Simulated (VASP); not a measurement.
# Ca5Mg (P-62m) in VASP: further runs

The runs below take Ca5Mg through single point, with PBEsol.

Everything below comes from runs of VASP 6.6.1. Logs are shortened: lines on timing, memory, paths and dates and some standing lists are left out, and cuts for length are marked.

## (1) The cell of the first run

Symmetry: P-62m, No. 189, hexagonal system. The conventional cell has a = 6.331 Å, b = 6.331 Å, c = 5.951 Å, α = 90.00°, β = 90.00°, γ = 120.00°. Ca (site symmetry m2m) has 10 Ca at 3.53 to 3.72 Å and 2 Mg at 3.61 Å within 4.6 Å. Ca (site symmetry -6) has 9 Ca at 3.66 to 3.67 Å and 3 Mg at 3.66 Å within 4.8 Å. Mg (site symmetry -62m) has 12 Ca at 3.61 to 3.66 Å within 4.7 Å.

## (2) Single point, PBEsol

INCAR

```
SYSTEM = Ca5Mg
  ALGO = Normal
  EDIFF = 1E-6
  ENCUT = 520
  GGA = PS
  ISIF = 2
  ISMEAR = 1
  LASPH = .TRUE.
  LCHARG = .TRUE.
  LELF = .TRUE.
  LREAL = .FALSE.
  LVHAR = .TRUE.
  LWAVE = .FALSE.
  NBANDS = 35
  NELM = 60
  PREC = Accurate
  SIGMA = 0.1
```

KPOINTS

```
k-points
0
G
  4 4 4
  0 0 0
```

POSCAR

```
Ca5Mg
1.0
    6.3310103849      0.0000000000      0.0000000000
   -3.1655051925      5.4828159927      0.0000000000
    0.0000000000      0.0000000000      5.9512012409
Ca Mg
5 1
Direct
    0.6781060000      0.0000000000      0.5000000000
    0.3218940000      0.3218940000      0.5000000000
    0.0000000000      0.6781060000      0.5000000000
    0.6666666667      0.3333333333      0.0000000000
    0.3333333333      0.6666666667      0.0000000000
    0.0000000000      0.0000000000      0.0000000000
```

Potentials or basis: VASP PAW PBE potentials, release 64 (Ca_sv, Mg).

Started as:

```bash
cat potpaw_PBE.64/Ca_sv/POTCAR potpaw_PBE.64/Mg/POTCAR > POTCAR
mpirun -np 1 vasp_std > vasp.out
```

OUTCAR:

```text
SYSTEM = Ca5Mg
   EDIFF = 1E-6
   ENCUT = 520
   GGA = PS
   ISIF = 2
   ISMEAR = 1
   LASPH = .TRUE.
   LREAL = .FALSE.
   NELM = 60
   PREC = Accurate

 ion  position               nearest neighbor table
   1  0.678  0.000  0.500-
   2  0.322  0.322  0.500-
   3  0.000  0.678  0.500-
   4  0.667  0.333  0.000-
   5  0.333  0.667  0.000-
   6  0.000  0.000  0.000-

  LATTYP: Found a hexagonal cell.
 ALAT       =     6.3310103849
 C/A-ratio  =     0.9400081313

  Lattice vectors:

 A1 = (   6.3310103849,   0.0000000000,   0.0000000000)
 A2 = (  -3.1655051925,   5.4828159927,   0.0000000000)
 A3 = (   0.0000000000,   0.0000000000,   5.9512012409)

Analysis of symmetry for initial positions (statically):
=====================================================================
 Subroutine PRICEL returns:
 Original cell was already a primitive cell.

 Routine SETGRP: Setting up the symmetry group for a
 hexagonal supercell.

 Subroutine GETGRP returns: Found 12 space group operations
 (whereof 12 operations were pure point group operations)
 out of a pool of 24 trial point group operations.

The static configuration has the point symmetry D_3h.

Analysis of symmetry for dynamics (positions and initial velocities):
=====================================================================
 Subroutine PRICEL returns:
 Original cell was already a primitive cell.

 Routine SETGRP: Setting up the symmetry group for a
 hexagonal supercell.

 Subroutine GETGRP returns: Found 12 space group operations
 (whereof 12 operations were pure point group operations)
 out of a pool of 24 trial point group operations.

The dynamic configuration has the point symmetry D_3h.

 Subroutine INISYM returns: Found 12 space group operations
 (whereof 12 operations are pure point group operations),
 and found     1 'primitive' translations

----------------------------------------------------------------------------------------

                                     Primitive cell

  volume of cell :     206.5767

  direct lattice vectors                    reciprocal lattice vectors
     6.331010385  0.000000000  0.000000000     0.157952671  0.091194014  0.000000000
    -3.165505192  5.482815993  0.000000000     0.000000000  0.182388029  0.000000000
     0.000000000  0.000000000  5.951201241     0.000000000  0.000000000  0.168033303
[... 79 lines left out ...]
   EDIFF  = 0.1E-05   stopping-criterion for ELM
   LREAL  =      F    real-space projection
   EDIFFG = 0.1E-04   stopping-criterion for IOM
   NSW    =      0    number of steps for IOM
   IBRION =     -1    ionic relax: 0-MD 1-quasi-New 2-CG
   NFREE  =      0    steps in history (QN), initial steepest desc. (CG)
   ISIF   =      2    stress and relaxation
   ISYM   =      2    0-nonsym 1-usesym 2-fastsym
   POTIM  = 0.5000    time-step for ionic-motion
   TEBEG  =    0.0;   TEEND  =   0.0 temperature during run
   PSTRESS=    0.0 pullay stress
   NELECT =      52.0000    total number of electrons
   NUPDOWN=      -1.0000    fix difference up-down
   EMIN   =  10.00;   EMAX   =-10.00  energy-range for DOS
   EFERMI =   0.00;   METHOD = LEGACY
   ISMEAR =     1;   SIGMA  =   0.10  broadening in eV -4-tet -1-fermi 0-gaus
   EFERMI_NEDOS =   21; number of points for ismear=-14 and -15
   IALGO  =     38    algorithm
   IMIX   =      4    mixing-type and parameters
     AMIX     =   0.40;   BMIX     =  1.00
     AMIX_MAG =   1.60;   BMIX_MAG =  1.00
  volume/ion in A,a.u.               =      34.43       232.34
  Fermi-wavevector in a.u.,A,eV,Ry     =   1.033671  1.953354 14.537484  1.068475
  Thomas-Fermi vector in A             =   2.167929
   LORBIT       =      0    0 simple, 1 ext, 2 COOP (PROOUT), +10 PAW based schemes
   GGA     = PS    functional components
   LHFCALC =     F    Hartree Fock is set to
   AEXX    =    0.0000 exact exchange contribution
   IVDW    =     0    specifies the selected vdW correction
   LEPSILON=     F    determine dielectric tensor
   LRPA    =     F    only Hartree local field effects (RPA)
 non-spin polarized calculation
 Methfessel and Paxton  Order N= 1 SIGMA  =   0.10
  energy-cutoff  :      520.00
  volume of cell :      206.58
 maximum number of plane-waves:      5578
 NGX is ok and might be reduce to    48
   NGX = 23   NGY = 23   NGZ = 23

 number of electron      51.9999999 magnetization

 Free energy of the ion-electron system (eV)
  ---------------------------------------------------
  ext. energy  EPLUGINS =         0.00000000
  ---------------------------------------------------
  free energy    TOTEN  =       -12.31720675 eV

  energy without entropy =      -12.32017218  energy(sigma->0) =      -12.31819523

 E-fermi :   2.5538     XC(G=0):  -8.2986

 val. band max:        2.5016199226   @ k =   0.5000   0.0000   0.5000
 cond. band min:       2.5666714441   @ k =   0.2500   0.0000   0.5000
 fundamental gap:      0.0650515215
 Fermi energy:         2.5538492994

 k-point     1 :       0.0000    0.0000    0.0000
  band No.  band energies     occupation
      1     -39.1008      2.00000
      2     -39.0811      2.00000
      3     -39.0265      2.00000
      4     -39.0016      2.00000
      5     -39.0016      2.00000
      6     -20.2703      2.00000
[... 445 lines left out ...]
     34       4.2557     -0.00000
     35       4.2822     -0.00000

------------------------ aborting loop because EDIFF is reached ----------------------------------------

  FORCE on cell =-STRESS in cart. coord.  units (eV):
  Direction    XX          YY          ZZ          XY          YZ          ZX
  --------------------------------------------------------------------------------------
  -------------------------------------------------------------------------------------
  Total        2.0608383      2.0608384      2.3424145     -0.0000000      0.0000000     -0.0000000
  in kB       15.9835468     15.9835478     18.1674088     -0.0000000      0.0000000     -0.0000000
  external PRESSURE =      16.7115012 kB  Pullay stress =       0.0000000 kB

 VOLUME and BASIS-vectors are now :
 -----------------------------------------------------------------------------
  energy-cutoff  :      520.00
  volume of cell :      206.58
      direct lattice vectors                 reciprocal lattice vectors
     6.331010385  0.000000000  0.000000000     0.157952671  0.091194014  0.000000000
    -3.165505192  5.482815993  0.000000000     0.000000000  0.182388029  0.000000000
     0.000000000  0.000000000  5.951201241     0.000000000  0.000000000  0.168033303

 POSITION                                       TOTAL-FORCE (eV/Angst)
 -----------------------------------------------------------------------------------
      4.29310      0.00000      2.97560         0.004074      0.000000     -0.000000
      1.01896      1.76489      2.97560        -0.002037     -0.003528      0.000000
     -2.14655      3.71793      2.97560        -0.002037      0.003528     -0.000000
      3.16551      1.82761      0.00000        -0.000000      0.000000     -0.000000
     -0.00000      3.65521      0.00000        -0.000000      0.000000     -0.000000
      0.00000      0.00000      0.00000        -0.000000      0.000000     -0.000000
 -----------------------------------------------------------------------------------
    total drift:                                0.000000      0.000000      0.000000

  FREE ENERGIE OF THE ION-ELECTRON SYSTEM (eV)
  ---------------------------------------------------
  free  energy   TOTEN  =       -12.3172067479 eV

  energy  without entropy=      -12.3201721799  energy(sigma->0) =      -12.31819523
```

OSZICAR:

```text
N       E                     dE             d eps       ncg     rms          rms(c)
DAV:   1     0.515037220167E+03    0.51504E+03   -0.25443E+04   848   0.136E+03
DAV:   2     0.227466514041E+02   -0.49229E+03   -0.48639E+03   854   0.415E+02
DAV:   3    -0.830533620582E+01   -0.31052E+02   -0.30049E+02  1440   0.760E+01
DAV:   4    -0.122743871371E+02   -0.39691E+01   -0.39488E+01  1352   0.223E+01
DAV:   5    -0.124773627081E+02   -0.20298E+00   -0.20281E+00  1312   0.490E+00    0.502E+00
DAV:   6    -0.123453938371E+02    0.13197E+00   -0.33375E-01  1104   0.317E+00    0.291E+00
DAV:   7    -0.123207094866E+02    0.24684E-01   -0.77739E-02  1128   0.197E+00    0.884E-01
DAV:   8    -0.123172931688E+02    0.34163E-02   -0.97487E-03  1224   0.710E-01    0.979E-02
DAV:   9    -0.123171957229E+02    0.97446E-04   -0.10953E-03  1312   0.215E-01    0.459E-02
DAV:  10    -0.123172097175E+02   -0.13995E-04   -0.17902E-04  1168   0.652E-02    0.130E-02
DAV:  11    -0.123172060384E+02    0.36791E-05   -0.33341E-05  1168   0.332E-02    0.322E-03
DAV:  12    -0.123172067479E+02   -0.70944E-06   -0.12483E-06   776   0.657E-03
   1 F= -.12317207E+02 E0= -.12318195E+02  d E =0.296543E-02
```

Run time: 2 min. Hardware: 1 thread of Intel Xeon Platinum 8488C (Sapphire Rapids), shared host; peak memory 0.35 GiB.

Results:

| Item | Value |
| --- | --- |
| Free energy | -12.3172 eV |
| Pressure | 1.7 GPa |
| Largest force | 0.004 eV/Å |
| Band gap on the k mesh | zero (bands 26 and 27 overlap by 0.29 eV) |

Forces on the atoms (eV/Å):
```
Ca   0.004  0.000  0.000
Ca  -0.002 -0.004  0.000
Ca  -0.002  0.004  0.000
Ca   0.000  0.000  0.000
Ca   0.000  0.000  0.000
Mg   0.000  0.000  0.000
```

Stress tensor (GPa, compression positive):
```
1.60 0.00 0.00
0.00 1.60 0.00
0.00 0.00 1.82
```

Caveat: the PAW data sets were made with another functional, which shifts forces and pressure a little.

## (3) Single point, PBEsol

This run uses another cell than the first one, of 35.99 Å³/atom.

INCAR

```
SYSTEM = Ca5Mg
PREC = Accurate ; ENCUT = 520
EDIFF = 1E-7 ; ISMEAR = 1
SIGMA = 0.1 ; LREAL = .False.
LASPH = .True. ; NELM = 100
ALGO = Normal ; ISIF = 2
LWAVE = .False. ; LCHARG = .False.
GGA = PS ; NBANDS = 35
```

KPOINTS

```
regular mesh
0
Gamma
  4 4 4
  0 0 0
```

POSCAR, as its differences from that of step 2:

```diff
@@ -2,5 +2,5 @@
 1.0
-    6.3310103849      0.0000000000      0.0000000000
-   -3.1655051925      5.4828159927      0.0000000000
-    0.0000000000      0.0000000000      5.9512012409
+    6.4255170104      0.0000000000      0.0000000000
+   -3.2127585052      5.5646611337      0.0000000000
+    0.0000000000      0.0000000000      6.0400382372
 Ca Mg
```

Potentials or basis: VASP PAW PBE potentials, release 64 (Ca_sv, Mg).

Started as:

```bash
cat potpaw_PBE.64/Ca_sv/POTCAR potpaw_PBE.64/Mg/POTCAR > POTCAR
mpirun -np 1 vasp_std > vasp.out
```

Run time: 1.8 min. Hardware: 1 thread of Intel Xeon Platinum 8488C (Sapphire Rapids), shared host; peak memory 0.35 GiB.

Results (log left out):

```
Free energy            : -12.3853 eV
Pressure               : 0.6 GPa
Largest force          : 0.003 eV/Å
Band gap on the k mesh : zero (bands 26 and 27 overlap by 0.33 eV)
```

Forces in eV/Å, atoms in the order of the input:
```
Ca   0.003  0.000  0.000
Ca  -0.002 -0.003  0.000
Ca  -0.002  0.003  0.000
Ca   0.000  0.000  0.000
Ca   0.000  0.000  0.000
Mg   0.000  0.000  0.000
```

Stress tensor (GPa, compression positive):
```
0.53 0.00 0.00
0.00 0.53 0.00
0.00 0.00 0.79
```

Levels at points of the mesh, in eV from the Fermi level:
| k point | band 22 | band 23 | band 24 | band 25 | band 26 | band 27 | band 28 | band 29 | band 30 | band 31 |
| --- | --- | --- | --- | --- | --- | --- | --- | --- | --- | --- |
| (0.00, 0.00, 0.00) | -1.42 | -0.61 | -0.61 | -0.35 | -0.31 | -0.20 | 0.01 | 0.01 | 0.56 | 0.56 |
| (0.50, 0.00, 0.00) | -3.11 | -1.34 | -0.91 | -0.38 | -0.16 | 0.17 | 0.18 | 0.24 | 0.43 | 0.84 |
| (0.00, 0.00, 0.50) | -3.33 | -0.22 | -0.22 | -0.06 | 0.13 | 0.13 | 0.22 | 0.41 | 0.54 | 0.64 |
| (0.50, 0.00, 0.50) | -2.22 | -2.18 | -1.94 | -0.84 | -0.70 | -0.07 | 0.13 | 0.95 | 1.05 | 1.21 |

Caveat: the PAW data sets were made with another functional, which shifts forces and pressure a little.

## (4) Single point, PBEsol

This run uses another cell than the first one, of 37.56 Å³/atom.

INCAR

```
SYSTEM = Ca5Mg
ALGO = Normal ; EDIFF = 1E-6
ENCUT = 520 ; GGA = PS
ISIF = 2 ; ISMEAR = 1
LASPH = .TRUE. ; LCHARG = .FALSE.
LREAL = .FALSE. ; LWAVE = .FALSE.
NBANDS = 35 ; NELM = 100
PREC = Accurate ; SIGMA = 0.1
```

KPOINTS

```
k-points
0
G
  4 4 4
  0 0 0
```

POSCAR, as its differences from that of step 3:

```diff
@@ -2,5 +2,5 @@
 1.0
-    6.4255170104      0.0000000000      0.0000000000
-   -3.2127585052      5.5646611337      0.0000000000
-    0.0000000000      0.0000000000      6.0400382372
+    6.5173225139      0.0000000000      0.0000000000
+   -3.2586612570      5.6441670344      0.0000000000
+    0.0000000000      0.0000000000      6.1263361571
 Ca Mg
```

Started as:

```bash
cat potpaw_PBE.64/Ca_sv/POTCAR potpaw_PBE.64/Mg/POTCAR > POTCAR
mpirun -np 1 vasp_std > vasp.out
```

Run time: 94 s. Hardware: 1 thread of Intel Xeon Platinum 8488C (Sapphire Rapids), shared host; peak memory 0.35 GiB.

It converged, with:

| Property | Result |
| --- | --- |
| Free energy | -12.3970 eV |
| Pressure | -0.3 GPa |
| Largest force | 0.003 eV/Å |
| Band gap on the k mesh | zero (bands 26 and 27 overlap by 0.36 eV) |

Forces in eV/Å, atoms in the order of the input:
```
Ca   0.003  0.000  0.000
Ca  -0.002 -0.003  0.000
Ca  -0.002  0.003  0.000
Ca   0.000  0.000  0.000
Ca   0.000  0.000  0.000
Mg   0.000  0.000  0.000
```

Stress tensor (GPa, compression positive):
```
-0.35  0.00  0.00
 0.00 -0.35  0.00
 0.00  0.00 -0.06
```

Levels at points of the mesh, in eV from the Fermi level:
```tsv
k point	band 23	band 24	band 25	band 26	band 27	band 28	band 29	band 30
(0.00, 0.00, 0.00)	-0.56	-0.56	-0.35	-0.30	-0.21	0.01	0.01	0.61
(0.50, 0.00, 0.00)	-1.32	-0.90	-0.34	-0.13	0.17	0.18	0.29	0.46
(0.00, 0.00, 0.50)	-0.17	-0.17	-0.05	0.15	0.15	0.21	0.39	0.55
(0.50, 0.00, 0.50)	-2.14	-1.93	-0.80	-0.66	-0.07	0.11	0.97	1.07
```

Caveat: the PAW data sets were made with another functional, which shifts forces and pressure a little.

[end of part 1 of 2]
